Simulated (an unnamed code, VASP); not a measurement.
# Mg2FeH6 in VASP and in the unnamed code

```xyz
9
Lattice="0.0000 3.1775 3.1775 3.1775 0.0000 3.1775 3.1775 3.1775 0.0000" Properties=species:S:1:pos:R:3 pbc="T T T"
Mg    1.5888    1.5888    1.5888
Mg    4.7663    4.7663    4.7663
Fe    0.0000    0.0000    0.0000
H     3.1775    4.8109    3.1775
H     3.1775    3.1775    1.5441
H     3.1775    3.1775    4.8109
H     3.1775    1.5441    3.1775
H     4.8109    3.1775    3.1775
H     1.5441    3.1775    3.1775
```

Alike in both runs: task relaxation of cell and atoms; functional r2SCAN; k mesh 8 × 8 × 8; occupations gaussian, width 0.02 eV; no spin polarisation.

|  | VASP | unnamed code |
| --- | --- | --- |
| version | VASP 6.6.1 | unnamed code |
| potentials or method | VASP PAW PBE potentials, release 64 (Mg, Fe, H), cutoff 600 eV | scalar-relativistic, plane waves, PAW |
| valence electrons in the cell | 18 | 42 |

|  | VASP | unnamed code | unnamed code less VASP |
| --- | --- | --- | --- |
| gap on the k mesh at the Fermi level, each at its own relaxed structure (eV) | 2.45 | 2.48 | +0.031 |
| relaxed volume (Å³/atom) | 7.13 | 7.15 | +0.021 |
| relaxed cell length with the largest relative difference (Å) | 4.493 | 4.497 | +0.0044 |

VASP's potentials were made for PBE, not for r2SCAN. VASP's potentials hold 18 valence electrons a cell and the unnamed code's 42, so a difference there can come from the potentials and not from the codes.

Run times:

|  | VASP | unnamed code |
| --- | --- | --- |
| wall time | not given | 46 s |
| run on | 1 core | 1 thread |
| processor | Intel Xeon 6975P-C (Granite Rapids) | Arm Neoverse N1 |
| launch command | `mpirun -np 1 vasp_std > vasp.out` | `dft run input.yaml --threads 1 --pin off --max-ram 2560MiB --backend cpu --events-out ev --progress --plain --runs-dir out` |

Each run was timed once on a host shared with other jobs, which can slow it. The unnamed code's time covers its whole relaxation, of 3 steps. The unnamed code was a development build.
